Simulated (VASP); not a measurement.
# MnTeP3 (Pm-3m) in VASP: further runs, part 2 of 3

VASP 6.6.1. The steps go on from the part before.

**3. Relaxation of cell and atoms, PBE**

This run uses another cell than the first one, of 17.74 Å³/atom.

File INCAR:

```
SYSTEM = MnTeP3
PREC     = Accurate       ! precision mode
ENCUT    = 600            ! plane-wave cutoff, eV
EDIFF    = 1E-6           ! SCF threshold, eV
ISMEAR   = 0              ! smearing method
SIGMA    = 0.1            ! smearing width, eV
LREAL    = .FALSE.        ! projectors in reciprocal space
LASPH    = .TRUE.         ! aspherical terms in the spheres
NELM     = 100            ! most SCF steps
ALGO     = Normal         ! electronic algorithm
ISIF     = 3              ! what is computed and relaxed
LWAVE    = .FALSE.        ! write WAVECAR
LCHARG   = .FALSE.        ! write CHGCAR
GGA      = PE             ! functional
IBRION   = 2              ! ionic algorithm
NSW      = 100            ! ionic steps
EDIFFG   = -0.01          ! ionic threshold
```

File KPOINTS:

```
regular mesh
0
G
  8 8 8
  0 0 0
```

File POSCAR:

```
MnTeP3
1.0
    4.4599111958      0.0000000000      0.0000000000
    0.0000000000      4.4599111958      0.0000000000
    0.0000000000      0.0000000000      4.4599111958
Mn Te P
1 1 3
Direct
    0.5000000000      0.5000000000      0.5000000000
    0.0000000000      0.0000000000      0.0000000000
    0.0000000000      0.5000000000      0.5000000000
    0.5000000000      0.0000000000      0.5000000000
    0.5000000000      0.5000000000      0.0000000000
```

Potentials or basis: VASP PAW PBE potentials, release 64 (Mn_pv, Te, P).

The run is started by

```bash
cat potpaw_PBE.64/Mn_pv/POTCAR potpaw_PBE.64/Te/POTCAR potpaw_PBE.64/P/POTCAR > POTCAR
mpirun -np 1 vasp_std > vasp.out
```

OUTCAR:

```text
SYSTEM = MnTeP3
   PREC = Accurate
   ENCUT = 600
   EDIFF = 1E-6
   ISMEAR = 0
   LREAL = .FALSE.
   LASPH = .TRUE.
   NELM = 100
   ISIF = 3
   GGA = PE
   IBRION = 2
   NSW = 100
   EDIFFG = -0.01

 ion  position               nearest neighbor table
   1  0.500  0.500  0.500-   3 2.23   4 2.23   5 2.23   5 2.23   4 2.23   3 2.23
   2  0.000  0.000  0.000-   3 3.15   4 3.15   5 3.15   3 3.15   4 3.15   3 3.15   5 3.15   3 3.15
                             4 3.15   5 3.15   4 3.15   5 3.15
   3  0.000  0.500  0.500-   1 2.23   1 2.23   2 3.15   2 3.15   2 3.15   2 3.15
   4  0.500  0.000  0.500-   1 2.23   1 2.23   2 3.15   2 3.15   2 3.15   2 3.15
   5  0.500  0.500  0.000-   1 2.23   1 2.23   2 3.15   2 3.15   2 3.15   2 3.15

  LATTYP: Found a simple cubic cell.
 ALAT       =     4.4599111958

  Lattice vectors:

 A1 = (   4.4599111958,   0.0000000000,   0.0000000000)
 A2 = (   0.0000000000,   4.4599111958,   0.0000000000)
 A3 = (   0.0000000000,   0.0000000000,   4.4599111958)

Analysis of symmetry for initial positions (statically):
=====================================================================
 Subroutine PRICEL returns:
 Original cell was already a primitive cell.

 Routine SETGRP: Setting up the symmetry group for a
 simple cubic supercell.

 Subroutine GETGRP returns: Found 48 space group operations
 (whereof 48 operations were pure point group operations)
 out of a pool of 48 trial point group operations.

The static configuration has the point symmetry O_h .

Analysis of symmetry for dynamics (positions and initial velocities):
=====================================================================
 Subroutine PRICEL returns:
 Original cell was already a primitive cell.

 Routine SETGRP: Setting up the symmetry group for a
 simple cubic supercell.

 Subroutine GETGRP returns: Found 48 space group operations
 (whereof 48 operations were pure point group operations)
 out of a pool of 48 trial point group operations.

The dynamic configuration has the point symmetry O_h .

 Subroutine INISYM returns: Found 48 space group operations
 (whereof 48 operations are pure point group operations),
 and found     1 'primitive' translations

----------------------------------------------------------------------------------------

                                     Primitive cell

  volume of cell :      88.7112

  direct lattice vectors                    reciprocal lattice vectors
     4.459911196  0.000000000  0.000000000     0.224219711  0.000000000  0.000000000
     0.000000000  4.459911196  0.000000000     0.000000000  0.224219711  0.000000000
     0.000000000  0.000000000  4.459911196     0.000000000  0.000000000  0.224219711

  length of vectors
     4.459911196  4.459911196  4.459911196     0.224219711  0.224219711  0.224219711

  position of ions in fractional coordinates (direct lattice)
     0.500000000  0.500000000  0.500000000
     0.000000000  0.000000000  0.000000000
     0.000000000  0.500000000  0.500000000
     0.500000000  0.000000000  0.500000000
     0.500000000  0.500000000  0.000000000

  ion indices of the primitive-cell ions
   primitive index   ion index
[... 33 lines left out ...]
            Coordinates               Weight
  0.000000  0.000000  0.000000      1.000000
  0.125000  0.000000  0.000000      6.000000
  0.250000  0.000000  0.000000      6.000000
  0.375000  0.000000  0.000000      6.000000
  0.500000  0.000000  0.000000      3.000000
  0.125000  0.125000  0.000000     12.000000
[... 16 lines left out ...]
  0.375000  0.375000  0.125000     24.000000
  0.500000  0.375000  0.125000     24.000000
 [... further k-points ...]
   k-points           NKPTS =     35   k-points in BZ     NKDIM =     35   number of bands    NBANDS=     21
   number of dos      NEDOS =    301   number of ions     NIONS =      5
   total plane-waves  NPLWV =  46656
   dimension x,y,z NGX =    36 NGY =   36 NGZ =   36
   dimension x,y,z NGXF=    72 NGYF=   72 NGZF=   72
   ions per type =               1   1   3
   NGX,Y,Z   is equivalent  to a cutoff of  13.42, 13.42, 13.42 a.u.
   NGXF,Y,Z  is equivalent  to a cutoff of  26.84, 26.84, 26.84 a.u.
 SYSTEM =  MnTeP3
   PREC   = accura    normal or accurate (medium, high low for compatibility)
   ISTART =      0    job   : 0-new  1-cont  2-samecut
   ICHARG =      2    charge: 1-file 2-atom 10-const
   ISPIN  =      1    spin polarized calculation?
   LNONCOLLINEAR =      F non collinear calculations
   LSORBIT =      F    spin-orbit coupling
   LASPH  =      T    aspherical Exc in radial PAW
   ENCUT  =  600.0 eV  44.10 Ry    6.64 a.u.   8.91  8.91  8.91*2*pi/ulx,y,z
   NELM   =    100;   NELMIN=  2; NELMDL= -5     # of ELM steps
   EDIFF  = 0.1E-05   stopping-criterion for ELM
   LREAL  =      F    real-space projection
   EDIFFG = -.1E-01   stopping-criterion for IOM
   NSW    =    100    number of steps for IOM
   IBRION =      2    ionic relax: 0-MD 1-quasi-New 2-CG
   NFREE  =      1    steps in history (QN), initial steepest desc. (CG)
   ISIF   =      3    stress and relaxation
   ISYM   =      2    0-nonsym 1-usesym 2-fastsym
   POTIM  = 0.5000    time-step for ionic-motion
   TEBEG  =    0.0;   TEEND  =   0.0 temperature during run
   PSTRESS=    0.0 pullay stress
   NELECT =      34.0000    total number of electrons
   NUPDOWN=      -1.0000    fix difference up-down
   EMIN   =  10.00;   EMAX   =-10.00  energy-range for DOS
   EFERMI =   0.00;   METHOD = LEGACY
   ISMEAR =     0;   SIGMA  =   0.10  broadening in eV -4-tet -1-fermi 0-gaus
   EFERMI_NEDOS =   21; number of points for ismear=-14 and -15
   IALGO  =     38    algorithm
   IMIX   =      4    mixing-type and parameters
     AMIX     =   0.40;   BMIX     =  1.00
     AMIX_MAG =   1.60;   BMIX_MAG =  1.00
  volume/ion in A,a.u.               =      17.74       119.73
  Fermi-wavevector in a.u.,A,eV,Ry     =   1.189164  2.247193 19.240134  1.414110
  Thomas-Fermi vector in A             =   2.325277
   LORBIT       =      0    0 simple, 1 ext, 2 COOP (PROOUT), +10 PAW based schemes
   GGA     = PE    functional components
   LHFCALC =     F    Hartree Fock is set to
   AEXX    =    0.0000 exact exchange contribution
   IVDW    =     0    specifies the selected vdW correction
   LEPSILON=     F    determine dielectric tensor
   LRPA    =     F    only Hartree local field effects (RPA)
 conjugate gradient relaxation of ions
 non-spin polarized calculation
 Gauss-broadening in eV      SIGMA  =   0.10
  energy-cutoff  :      600.00
  volume of cell :       88.71
 maximum number of plane-waves:      3016
 NGX is ok and might be reduce to    36
   NGX = 17   NGY = 17   NGZ = 17

--------------------------------------- Ionic step        1  -------------------------------------------

 number of electron      33.9999995 magnetization

 Free energy of the ion-electron system (eV)
  ---------------------------------------------------
  ext. energy  EPLUGINS =         0.00000000
  ---------------------------------------------------
  free energy    TOTEN  =       -26.37959297 eV

  energy without entropy =      -26.35595833  energy(sigma->0) =      -26.36777565

------------------------ aborting loop because EDIFF is reached ----------------------------------------

  FORCE on cell =-STRESS in cart. coord.  units (eV):
  Direction    XX          YY          ZZ          XY          YZ          ZX
  --------------------------------------------------------------------------------------
  -------------------------------------------------------------------------------------
  Total       -0.2870373     -0.2870373     -0.2870373      0.0000000      0.0000000     -0.0000000
  in kB       -5.1840636     -5.1840636     -5.1840636      0.0000000      0.0000000     -0.0000000
  external PRESSURE =      -5.1840636 kB  Pullay stress =       0.0000000 kB
[... 65 lines left out ...]
--------------------------------------- Ionic step        3  -------------------------------------------

 number of electron      33.9999994 magnetization

 Free energy of the ion-electron system (eV)
  ---------------------------------------------------
  ext. energy  EPLUGINS =         0.00000000
  ---------------------------------------------------
  free energy    TOTEN  =       -26.38049290 eV

  energy without entropy =      -26.35701126  energy(sigma->0) =      -26.36875208

 E-fermi :   8.2837     XC(G=0): -10.9816

 val. band max:        8.2734570972   @ k =   0.3750   0.2500   0.2500
 cond. band min:       8.2947976244   @ k =   0.2500   0.1250   0.1250
 fundamental gap:      0.0213405273
 Fermi energy:         8.2837200789

 k-point     1 :       0.0000    0.0000    0.0000
  band No.  band energies     occupation
      1     -39.8821      2.00000
      2     -39.8821      2.00000
      3     -39.8821      2.00000
      4      -5.9090      2.00000
      5      -1.3069      2.00000
      6      -1.3069      2.00000
[... 565 lines left out ...]
     20       9.6412      0.00000
     21       9.9137      0.00000

 [... further k-points ...]
[... 5 lines left out ...]
  --------------------------------------------------------------------------------------
  -------------------------------------------------------------------------------------
  Total        0.0192261      0.0192261      0.0192261      0.0000000      0.0000000     -0.0000000
  in kB        0.3492718      0.3492718      0.3492718      0.0000000      0.0000000     -0.0000000
  external PRESSURE =       0.3492718 kB  Pullay stress =       0.0000000 kB
[... 20 lines left out ...]
  FREE ENERGIE OF THE ION-ELECTRON SYSTEM (eV)
  ---------------------------------------------------
  free  energy   TOTEN  =       -26.3804928962 eV

  energy  without entropy=      -26.3570112618  energy(sigma->0) =      -26.36875208

 reached required accuracy - stopping structural energy minimisation
```

Wall time 2.8 min (1 thread of Intel Xeon Platinum 8488C (Sapphire Rapids), shared host); peak memory 0.27 GiB.

What came out:

```
Free energy                           : -26.3805 eV
Relaxed volume                        : 17.64 Å³/atom
Relaxed cell                          : a = 4.451 Å, b = 4.451 Å, c = 4.451 Å, α = 90.00°, β = 90.00°, γ = 90.00°
Space group after relaxing (to 0.1 Å) : Pm-3m (No. 221)
Energy gained by relaxing             : 0.2 meV/atom
Ionic steps                           : 3
Pressure after relaxing               : 0.0 GPa
```

Step by step:
```csv
step,energy change (eV),largest force (eV/Å),pressure (GPa),volume (Å³)
1,0.0000,0.0000,-0.52,88.71
2,-0.0007,0.0000,0.25,87.98
3,-0.0009,0.0000,0.03,88.19
```

Final structure:
```xyz
5
Lattice="4.4512 0.0000 0.0000 0.0000 4.4512 0.0000 0.0000 0.0000 4.4512" Properties=species:S:1:pos:R:3 pbc="T T T"
Mn    2.2256    2.2256    2.2256
Te    0.0000    0.0000    0.0000
P     0.0000    2.2256    2.2256
P     2.2256    0.0000    2.2256
P     2.2256    2.2256    0.0000
```

Levels at points of the mesh, in eV from the Fermi level:
| k point | band 15 | band 16 | band 17 | band 18 | band 19 | band 20 |
| --- | --- | --- | --- | --- | --- | --- |
| (0.00, 0.00, 0.00) | -0.61 | -0.61 | -0.49 | -0.49 | -0.49 | -0.12 |
| (0.50, 0.00, 0.00) | -1.59 | -0.68 | -0.68 | -0.36 | 0.07 | 0.59 |
| (0.50, 0.50, 0.00) | -2.75 | -1.97 | 0.62 | 0.87 | 0.88 | 0.88 |
| (0.50, 0.50, 0.50) | -0.65 | -0.65 | 2.00 | 2.00 | 2.00 | 3.78 |

Caveat: the highest band is partly filled, so the run has too few bands; spin-orbit coupling is left out, which moves the levels of the heavy elements; the run has no spin polarisation. Spin polarisation is off, so any magnetic state and its effect on volume and gap are missing.

(Continued in part 3 of 3.)
